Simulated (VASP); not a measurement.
## SnHgAs2: energy above the fitted minimum against volume, fitted and tested on a withheld row

System: SnHgAs2, 1 Hg, 1 Sn and 2 As in the cell, space group R-3m. It takes the structure of a Materials Project entry for CdSnAs2 (space group 166 there), with some of its atoms replaced by other elements, volume scaled by an estimate. From the study “SnHgAs2 with PBE: from relaxation to properties”.

Method: Birch-Murnaghan fit, PBE; plane waves and PAW; invented cell (VASP 6.6.1). Spin-orbit coupling is left out, and with elements this heavy it would split and shift bands near the Fermi level. The k-sampling is coarse for a metal, so the Fermi level, pressures and the shape of the cell carry errors. All values are for a static lattice at zero temperature.

The table, with one value held back:

```tsv
volume (Å³/atom)	energy above the fitted minimum (eV/atom)
22.324	0.02021
22.799	0.00884
23.273	?
23.748	0.00001
24.224	0.00152
24.698	0.00639
25.173	0.01425
```

Q: What energy above the fitted minimum should the row at volume = 23.273 Å³/atom hold? Fit a suitable law to the other rows.

**Law.** Energy against volume follows the Birch–Murnaghan form, which is a polynomial in the Eulerian strain: third order, a cubic in t = (V/23.748)^(−2/3) − 1. In symbols, E = c0 + c1 t + c2 t² + c3 t³, with energy above the fitted minimum in eV/atom.

**Fit.** Least squares on 6 rows gives c0 = 8.8877e-6, c1 = 0.0236446, c2 = 10.6261 and c3 = 5.16715.

```tsv
volume (Å³/atom)	t	computed	fit	computed − fit
22.324	0.042085	0.02021	0.020210	0.000000
22.799	0.027561	0.00884	0.008840	0.000000
23.748	0	0.00001	0.000009	0.000001
24.224	-0.013143	0.00152	0.001522	-0.000002
24.698	-0.02581	0.00639	0.006389	0.000001
25.173	-0.038104	0.01425	0.014250	0.000000
```

The slope vanishes at t = -0.001113, so the minimum lies at V = 23.748 × (1 + t)^(−3/2) = 23.79 Å³/atom. There B = V d²E/dV² = (4/9)(1 + t)² (d²E/dt²) / V = 63.4 GPa.

**Prediction.** At volume = 23.273 Å³/atom, t = 0.013561, so the law predicts 0.002296 eV/atom. The computed value is 0.00230 eV/atom, within one unit of its last digit of the prediction. The row lies between fitted rows, so this is an interpolation. The miss is of the size of the rounding of the printed values.

Wall times in the study that this comes from, which may hold more runs than are used here (VASP, PBE, SnHgAs2, 4 atoms, cutoff 400 eV), all on 2 MPI ranks of Intel Xeon Platinum 8375C at 2.90GHz (Ice Lake), shared host:

| run | k-mesh | runs | wall time |
| --- | --- | --- | --- |
| cell relaxation | 5×5×5 | 1 | 1.9 min |
| cell relaxation | 6×6×6 | 1 | 77 s |
| SCF | 6×6×6 | 9 | 56 to 79 s each |
| SCF and bands | 6×6×6 | 1 | 4.9 min |
| SCF and DOS | 8×8×8 | 1 | 2.8 min |

[Lines on the potential files, build, host, timing and source positions are cut from VASP's logs without a mark.]

[Logs are printed without paths, hosts, clocks, repeated set-up lines and the standing remarks that a program may print on its own settings, such as how far it seeks lower states.]

[Hosts, paths, dates, database ids (printed as entryN), source tags and the programs' standing remarks are cut or masked in the printed files.]

[A measured line is paired with the nearest computed mode of its activity, which favours agreement.]

[In band tables of VASP the shares of atoms and orbitals are scaled to a sum of 1 inside the atoms' spheres.]
